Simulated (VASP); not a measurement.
# B2W (P6_3/mmc) in VASP: a series of runs

B2W is run at these levels: r2SCAN; tasks: single point.

All numbers are computed with VASP 6.6.1; they aren't measurements. Logs are shortened: lines on timing, memory, paths and dates and some standing lists are left out, and cuts for length are marked.

### 1 The cell of the first run

It takes space group P6_3/mmc (No. 194, hexagonal). Conventional cell: a = 3.043 Å, b = 3.043 Å, c = 14.077 Å, α = 90.00°, β = 90.00°, γ = 120.00°. Within 2.5 Å of B (site symmetry 3m) lie 3 B at 1.87 Å and 4 W at 2.23 to 2.36 Å. B (site symmetry -6m2) has 3 B at 1.76 Å and 6 W at 2.38 Å within 2.4 Å. Within 2.4 Å of B (site symmetry -6m2) lie 3 B at 1.76 Å and 6 W at 2.38 Å. Within 3.3 Å of W (site symmetry 3m) lie 10 B at 2.23 to 2.38 Å and 7 W at 3.04 to 3.22 Å.

### 2 Single point, r2SCAN (9.41 Å³/atom)

Input file POSCAR:

```
B2W
1.0
    3.0427109758      0.0000000000      0.0000000000
   -1.5213554879      2.6350650014      0.0000000000
    0.0000000000      0.0000000000     14.0767305639
B W
8 4
Direct
    0.3333333333      0.6666666667      0.9768349231
    0.6666666667      0.3333333333      0.4768349231
    0.3333333333      0.6666666667      0.5231650769
    0.6666666667      0.3333333333      0.0231650769
    0.3333333333      0.6666666667      0.7500000000
    0.6666666667      0.3333333333      0.2500000000
    0.0000000000      0.0000000000      0.2500000000
    0.0000000000      0.0000000000      0.7500000000
    0.3333333333      0.6666666667      0.1355015028
    0.6666666667      0.3333333333      0.6355015028
    0.3333333333      0.6666666667      0.3644984972
    0.6666666667      0.3333333333      0.8644984972
```

Input file INCAR.step1:

```
ALGO = Normal ; EDIFF = 1E-4
ENCUT = 520 ; GGA = PE
ISMEAR = 0 ; LASPH = True
LCHARG = False ; LREAL = False
LWAVE = True ; NBANDS = 52
NELM = 80 ; PREC = Accurate
SIGMA = 0.1
```

Input file INCAR.step2:

```
ALGO = Normal ; EDIFF = 1E-6
ENCUT = 520 ; ISIF = 2
ISMEAR = 0 ; ISTART = 1
LASPH = True ; LCHARG = False
LMIXTAU = True ; LREAL = False
LWAVE = False ; METAGGA = R2SCAN
NBANDS = 52 ; NELM = 80
PREC = Accurate ; SIGMA = 0.1
```

Input file KPOINTS:

```
k-points
0
Gamma
  15 15 4
```

Potentials or basis: VASP PAW PBE potentials, release 64 (B, W_sv).

Command:

```bash
$ cat potpaw_PBE.64/B/POTCAR potpaw_PBE.64/W_sv/POTCAR > POTCAR
$ cp INCAR.step1 INCAR
$ mpirun -np 1 vasp_std > vasp.out
$ cp INCAR.step2 INCAR
$ mpirun -np 1 vasp_std > vasp.out
```

OUTCAR:

```text
EDIFF = 1E-6
   ENCUT = 520
   ISIF = 2
   ISMEAR = 0
   ISTART = 1
   LASPH = True
   LREAL = False
   METAGGA = R2SCAN
   NELM = 80
   PREC = Accurate

 ion  position               nearest neighbor table
   1  0.333  0.667  0.977-   4 1.87   4 1.87   4 1.87   9 2.23  12 2.36  12 2.36  12 2.36
   2  0.667  0.333  0.477-   3 1.87   3 1.87   3 1.87  10 2.23  11 2.36  11 2.36  11 2.36
   3  0.333  0.667  0.523-   2 1.87   2 1.87   2 1.87  11 2.23  10 2.36  10 2.36  10 2.36
   4  0.667  0.333  0.023-   1 1.87   1 1.87   1 1.87  12 2.23   9 2.36   9 2.36   9 2.36
   5  0.333  0.667  0.750-   8 1.76   8 1.76   8 1.76  10 2.38  12 2.38  10 2.38  12 2.38  12 2.38
                            10 2.38
   6  0.667  0.333  0.250-   7 1.76   7 1.76   7 1.76  11 2.38   9 2.38  11 2.38   9 2.38  11 2.38
                             9 2.38
   7  0.000  0.000  0.250-   6 1.76   6 1.76   6 1.76  11 2.38   9 2.38   9 2.38  11 2.38   9 2.38
                            11 2.38
   8  0.000  0.000  0.750-   5 1.76   5 1.76   5 1.76  12 2.38  10 2.38  12 2.38  10 2.38  12 2.38
                            10 2.38
   9  0.333  0.667  0.136-   1 2.23   4 2.36   4 2.36   4 2.36   6 2.38   7 2.38   6 2.38   7 2.38
                             7 2.38   6 2.38  11 3.22
  10  0.667  0.333  0.636-   2 2.23   3 2.36   3 2.36   3 2.36   5 2.38   5 2.38   8 2.38   8 2.38
                             8 2.38   5 2.38  12 3.22
  11  0.333  0.667  0.364-   3 2.23   2 2.36   2 2.36   2 2.36   6 2.38   7 2.38   6 2.38   7 2.38
                             7 2.38   6 2.38   9 3.22
  12  0.667  0.333  0.864-   4 2.23   1 2.36   1 2.36   1 2.36   5 2.38   5 2.38   8 2.38   8 2.38
                             8 2.38   5 2.38  10 3.22

  LATTYP: Found a hexagonal cell.
 ALAT       =     3.0427109758
 C/A-ratio  =     4.6263778176

  Lattice vectors:

 A1 = (   3.0427109758,   0.0000000000,   0.0000000000)
 A2 = (  -1.5213554879,   2.6350650014,   0.0000000000)
 A3 = (   0.0000000000,   0.0000000000,  14.0767305639)

Analysis of symmetry for initial positions (statically):
=====================================================================
 Subroutine PRICEL returns:
 Original cell was already a primitive cell.

 Routine SETGRP: Setting up the symmetry group for a
 hexagonal supercell.

 Subroutine GETGRP returns: Found 24 space group operations
 (whereof 12 operations were pure point group operations)
 out of a pool of 24 trial point group operations.

The static configuration has the point symmetry D_3d.
 The point group associated with its full space group is D_6h.

Analysis of symmetry for dynamics (positions and initial velocities):
=====================================================================
 Subroutine PRICEL returns:
 Original cell was already a primitive cell.

 Routine SETGRP: Setting up the symmetry group for a
 hexagonal supercell.

 Subroutine GETGRP returns: Found 24 space group operations
 (whereof 12 operations were pure point group operations)
 out of a pool of 24 trial point group operations.

The dynamic configuration has the point symmetry D_3d.
 The point group associated with its full space group is D_6h.

 Subroutine INISYM returns: Found 24 space group operations
 (whereof 12 operations are pure point group operations),
 and found     1 'primitive' translations

----------------------------------------------------------------------------------------

                                     Primitive cell

  volume of cell :     112.8636

  direct lattice vectors                    reciprocal lattice vectors
     3.042710976  0.000000000  0.000000000     0.328654285  0.189748640  0.000000000
    -1.521355488  2.635065001  0.000000000     0.000000000  0.379497280  0.000000000
     0.000000000  0.000000000 14.076730564     0.000000000  0.000000000  0.071039223

  length of vectors
     3.042710976  3.042710976 14.076730564     0.379497280  0.379497280  0.071039223

  position of ions in fractional coordinates (direct lattice)
     0.333333333  0.666666667  0.976834923
     0.666666667  0.333333333  0.476834923
     0.333333333  0.666666667  0.523165077
     0.666666667  0.333333333  0.023165077
[... 30 lines left out ...]
 generate k-points for:   15   15    4

 Generating k-lattice:

  Cartesian coordinates                     Fractional coordinates (reciprocal lattice)
     0.021910286  0.012649909  0.000000000     0.066666667 -0.000000000  0.000000000
     0.000000000  0.025299819  0.000000000     0.000000000  0.066666667  0.000000000
     0.000000000  0.000000000  0.017759806     0.000000000  0.000000000  0.250000000

  Length of vectors
     0.025299819  0.025299819  0.017759806

  Shift w.r.t. Gamma in fractional coordinates (k-lattice)
     0.000000000  0.000000000  0.000000000

 Subroutine IBZKPT returns following result:
 ===========================================

 Found     81 irreducible k-points:

 Following reciprocal coordinates:
            Coordinates               Weight
  0.000000  0.000000  0.000000      1.000000
  0.066667  0.000000  0.000000      6.000000
  0.133333  0.000000  0.000000      6.000000
  0.200000  0.000000  0.000000      6.000000
  0.266667  0.000000  0.000000      6.000000
  0.333333  0.000000  0.000000      6.000000
[... 16 lines left out ...]
  0.333333  0.200000  0.000000     12.000000
  0.400000  0.200000  0.000000      6.000000
 [... further k-points ...]
   k-points           NKPTS =     81   k-points in BZ     NKDIM =     81   number of bands    NBANDS=     52
   number of dos      NEDOS =    301   number of ions     NIONS =     12
   total plane-waves  NPLWV =  62208
   dimension x,y,z NGX =    24 NGY =   24 NGZ =  108
   dimension x,y,z NGXF=    48 NGYF=   48 NGZF=  216
   ions per type =               8   4
   NGX,Y,Z   is equivalent  to a cutoff of  13.11, 13.11, 12.75 a.u.
   NGXF,Y,Z  is equivalent  to a cutoff of  26.23, 26.23, 25.51 a.u.
 SYSTEM =  unknown system
   PREC   = accura    normal or accurate (medium, high low for compatibility)
   ISTART =      1    job   : 0-new  1-cont  2-samecut
   ICHARG =      0    charge: 1-file 2-atom 10-const
   ISPIN  =      1    spin polarized calculation?
   LNONCOLLINEAR =      F non collinear calculations
   LSORBIT =      F    spin-orbit coupling
   LASPH  =      T    aspherical Exc in radial PAW
   ENCUT  =  520.0 eV  38.22 Ry    6.18 a.u.   5.66  5.66 26.17*2*pi/ulx,y,z
   NELM   =     80;   NELMIN=  2; NELMDL=  0     # of ELM steps
   EDIFF  = 0.1E-05   stopping-criterion for ELM
   LREAL  =      F    real-space projection
   EDIFFG = 0.1E-04   stopping-criterion for IOM
   NSW    =      0    number of steps for IOM
   IBRION =     -1    ionic relax: 0-MD 1-quasi-New 2-CG
   NFREE  =      0    steps in history (QN), initial steepest desc. (CG)
   ISIF   =      2    stress and relaxation
   ISYM   =      2    0-nonsym 1-usesym 2-fastsym
   POTIM  = 0.5000    time-step for ionic-motion
   TEBEG  =    0.0;   TEEND  =   0.0 temperature during run
   PSTRESS=    0.0 pullay stress
   NELECT =      80.0000    total number of electrons
   NUPDOWN=      -1.0000    fix difference up-down
   EMIN   =  10.00;   EMAX   =-10.00  energy-range for DOS
   EFERMI =   0.00;   METHOD = LEGACY
   ISMEAR =     0;   SIGMA  =   0.10  broadening in eV -4-tet -1-fermi 0-gaus
   EFERMI_NEDOS =   21; number of points for ismear=-14 and -15
   IALGO  =     38    algorithm
   IMIX   =      4    mixing-type and parameters
     AMIX     =   0.40;   BMIX     =  1.00
     AMIX_MAG =   1.60;   BMIX_MAG =  1.00
  volume/ion in A,a.u.               =       9.41        63.47
  Fermi-wavevector in a.u.,A,eV,Ry     =   1.459666  2.758369 28.988918  2.130625
  Thomas-Fermi vector in A             =   2.576206
   LORBIT       =      0    0 simple, 1 ext, 2 COOP (PROOUT), +10 PAW based schemes
   METAGGA = R2SCAN    functional components
   LHFCALC =     F    Hartree Fock is set to
   AEXX    =    0.0000 exact exchange contribution
   IVDW    =     0    specifies the selected vdW correction
   LEPSILON=     F    determine dielectric tensor
   LRPA    =     F    only Hartree local field effects (RPA)
 non-spin polarized calculation
 Gauss-broadening in eV      SIGMA  =   0.10
  energy-cutoff  :      520.00
  volume of cell :      112.86
 maximum number of plane-waves:      3064
 NGX is ok and might be reduce to    24
   NGX = 11   NGY = 11   NGZ = 53

 number of electron      79.9999998 magnetization

 Free energy of the ion-electron system (eV)
  ---------------------------------------------------
  ext. energy  EPLUGINS =         0.00000000
  ---------------------------------------------------
  free energy    TOTEN  =      -267.99255069 eV

  energy without entropy =     -267.98223926  energy(sigma->0) =     -267.98739498

 E-fermi :  10.5964     XC(G=0): -14.2730

 val. band max:       10.5908120561   @ k =   0.1333   0.0000   0.0000
 cond. band min:      10.6197984289   @ k =   0.2000   0.0667   0.2500
 fundamental gap:      0.0289863728
 Fermi energy:        10.5964372882

 k-point     1 :       0.0000    0.0000    0.0000
  band No.  band energies     occupation
      1     -66.0170      2.00000
      2     -66.0168      2.00000
      3     -66.0124      2.00000
      4     -66.0122      2.00000
      5     -29.8618      2.00000
      6     -29.8452      2.00000
[... 1309 lines left out ...]
     51      15.9172      0.00000
     52      16.1570      0.00000

 [... further k-points ...]

------------------------ aborting loop because EDIFF is reached ----------------------------------------

  FORCE on cell =-STRESS in cart. coord.  units (eV):
  Direction    XX          YY          ZZ          XY          YZ          ZX
  --------------------------------------------------------------------------------------
  -------------------------------------------------------------------------------------
  Total       -6.0089863     -6.0089863     -6.0886425      0.0000000      0.0000000     -0.0000000
  in kB      -85.3017548    -85.3017548    -86.4325295      0.0000000      0.0000000     -0.0000000
  external PRESSURE =     -85.6786797 kB  Pullay stress =       0.0000000 kB

 VOLUME and BASIS-vectors are now :
 -----------------------------------------------------------------------------
  energy-cutoff  :      520.00
  volume of cell :      112.86
      direct lattice vectors                 reciprocal lattice vectors
     3.042710976  0.000000000  0.000000000     0.328654285  0.189748640  0.000000000
    -1.521355488  2.635065001  0.000000000     0.000000000  0.379497280  0.000000000
     0.000000000  0.000000000 14.076730564     0.000000000  0.000000000  0.071039223

 POSITION                                       TOTAL-FORCE (eV/Angst)
 -----------------------------------------------------------------------------------
     -0.00000      1.75671     13.75064         0.000000      0.000000      0.003176
      1.52136      0.87836      6.71228         0.000000      0.000000      0.003176
     -0.00000      1.75671      7.36445         0.000000      0.000000     -0.003176
      1.52136      0.87836      0.32609        -0.000000     -0.000000     -0.003176
     -0.00000      1.75671     10.55755         0.000000     -0.000000      0.000000
      1.52136      0.87836      3.51918        -0.000000     -0.000000      0.000000
      0.00000      0.00000      3.51918         0.000000      0.000000      0.000000
      0.00000      0.00000     10.55755        -0.000000     -0.000000      0.000000
     -0.00000      1.75671      1.90742        -0.000000      0.000000     -0.022322
      1.52136      0.87836      8.94578         0.000000     -0.000000     -0.022322
     -0.00000      1.75671      5.13095        -0.000000      0.000000      0.022322
      1.52136      0.87836     12.16931         0.000000     -0.000000      0.022322
 -----------------------------------------------------------------------------------
    total drift:                               -0.000000      0.000000     -0.000000

  FREE ENERGIE OF THE ION-ELECTRON SYSTEM (eV)
  ---------------------------------------------------
  free  energy   TOTEN  =      -267.9925506938 eV

  energy  without entropy=     -267.9822392593  energy(sigma->0) =     -267.98739498
```

It took 51 min on 1 thread of Oxide Virtual Turin-like, shared host; peak memory 0.45 GiB.

Results:

- Free energy: -267.9926 eV
- Pressure: -8.6 GPa
- Largest force: 0.022 eV/Å
- Band gap on the k mesh: zero (bands 40 and 41 overlap by 2.35 eV)

Forces on the atoms (eV/Å):
```
B    0.000  0.000  0.003
B    0.000  0.000  0.003
B    0.000  0.000 -0.003
B    0.000  0.000 -0.003
B    0.000  0.000  0.000
B    0.000  0.000  0.000
B    0.000  0.000  0.000
B    0.000  0.000  0.000
W    0.000  0.000 -0.022
W    0.000  0.000 -0.022
W    0.000  0.000  0.022
W    0.000  0.000  0.022
```

Caveat: the cell stands under tension; the PAW data sets were made with another functional, which shifts forces and pressure a little; spin-orbit coupling is left out, which moves the levels of the heavy elements.

### 3 Single point, r2SCAN (10.04 Å³/atom)

This run uses another cell than the first one, of 10.04 Å³/atom.

Input file POSCAR:

```
B2W
1.0
    3.1170046161      0.0000000000      0.0000000000
   -1.5585023080      2.6994051813      0.0000000000
    0.0000000000      0.0000000000     14.3253014551
B W
8 4
Direct
    0.3333333333      0.6666666667      0.9770476892
    0.6666666667      0.3333333333      0.4770476892
    0.3333333333      0.6666666667      0.5229523108
    0.6666666667      0.3333333333      0.0229523108
    0.3333333333      0.6666666667      0.7500000000
    0.6666666667      0.3333333333      0.2500000000
    0.0000000000      0.0000000000      0.2500000000
    0.0000000000      0.0000000000      0.7500000000
    0.3333333333      0.6666666667      0.1355876764
    0.6666666667      0.3333333333      0.6355876764
    0.3333333333      0.6666666667      0.3644123236
    0.6666666667      0.3333333333      0.8644123236
```

Input file INCAR.step1:

```
SYSTEM = B2W
PREC     = Accurate       ! precision mode
ENCUT    = 520            ! plane-wave cutoff, eV
ISMEAR   = 0              ! smearing method
SIGMA    = 0.1            ! smearing width, eV
LREAL    = .False.        ! projectors in reciprocal space
LASPH    = .True.         ! aspherical terms in the spheres
NELM     = 100            ! most SCF steps
NBANDS   = 52             ! bands
GGA      = PE             ! functional
ALGO     = Normal         ! electronic algorithm
EDIFF    = 1E-4           ! SCF threshold, eV
LWAVE    = .True.         ! write WAVECAR
LCHARG   = .False.        ! write CHGCAR
```

Input file INCAR.step2:

```
SYSTEM = B2W
PREC     = Accurate       ! precision mode
ENCUT    = 520            ! plane-wave cutoff, eV
EDIFF    = 1E-6           ! SCF threshold, eV
ISMEAR   = 0              ! smearing method
SIGMA    = 0.1            ! smearing width, eV
LREAL    = .False.        ! projectors in reciprocal space
LASPH    = .True.         ! aspherical terms in the spheres
NELM     = 100            ! most SCF steps
ALGO     = Normal         ! electronic algorithm
ISIF     = 2              ! what is computed and relaxed
LWAVE    = .False.        ! write WAVECAR
LCHARG   = .True.         ! write CHGCAR
METAGGA  = R2SCAN         ! meta-GGA
LMIXTAU  = .True.       
LELF     = .True.         ! ELF
LVHAR    = .True.       
NBANDS   = 52             ! bands
ISTART   = 1
```

Input file KPOINTS:

```
Automatic mesh
0
Gamma
  15 15 4
  0 0 0
```

Potentials or basis: VASP PAW PBE potentials, release 64 (B, W_sv).

Command:

```bash
$ cat potpaw_PBE.64/B/POTCAR potpaw_PBE.64/W_sv/POTCAR > POTCAR
$ cp INCAR.step1 INCAR
$ mpirun -np 1 vasp_std > vasp.out
$ cp INCAR.step2 INCAR
$ mpirun -np 1 vasp_std > vasp.out
```

Run time: 42 min. Hardware: 1 thread of Oxide Virtual Turin-like, shared host; peak memory 0.47 GiB.

Results (log left out):

- Free energy: -267.1541 eV
- Pressure: -25.7 GPa
- Largest force: 0.028 eV/Å
- Band gap on the k mesh: zero (bands 40 and 41 overlap by 2.27 eV)

Forces in eV/Å, atoms in the order of the input:
```
B    0.000  0.000  0.002
B    0.000  0.000  0.002
B    0.000  0.000 -0.002
B    0.000  0.000 -0.002
B    0.000  0.000  0.000
B    0.000  0.000  0.000
B    0.000  0.000  0.000
B    0.000  0.000  0.000
W    0.000  0.000 -0.028
W    0.000  0.000 -0.028
W    0.000  0.000  0.028
W    0.000  0.000  0.028
```

Stress tensor (GPa, compression positive):
```
-25.69   0.00   0.00
  0.00 -25.69   0.00
  0.00   0.00 -25.78
```

Levels at points of the mesh, in eV from the Fermi level:
```tsv
k point	band 37	band 38	band 39	band 40	band 41	band 42	band 43	band 44
(0.00, 0.00, 0.00)	-1.53	-1.50	-1.50	-1.22	-0.66	-0.66	0.47	0.47
(0.00, 0.00, 0.50)	-1.60	-1.60	-1.38	-1.38	-0.34	-0.34	-0.34	-0.34
```

Caveat: the cell stands under tension; the PAW data sets were made with another functional, which shifts forces and pressure a little; spin-orbit coupling is left out, which moves the levels of the heavy elements.

The gap in the log of VASP goes by the Fermi energy; the results here count the filled bands.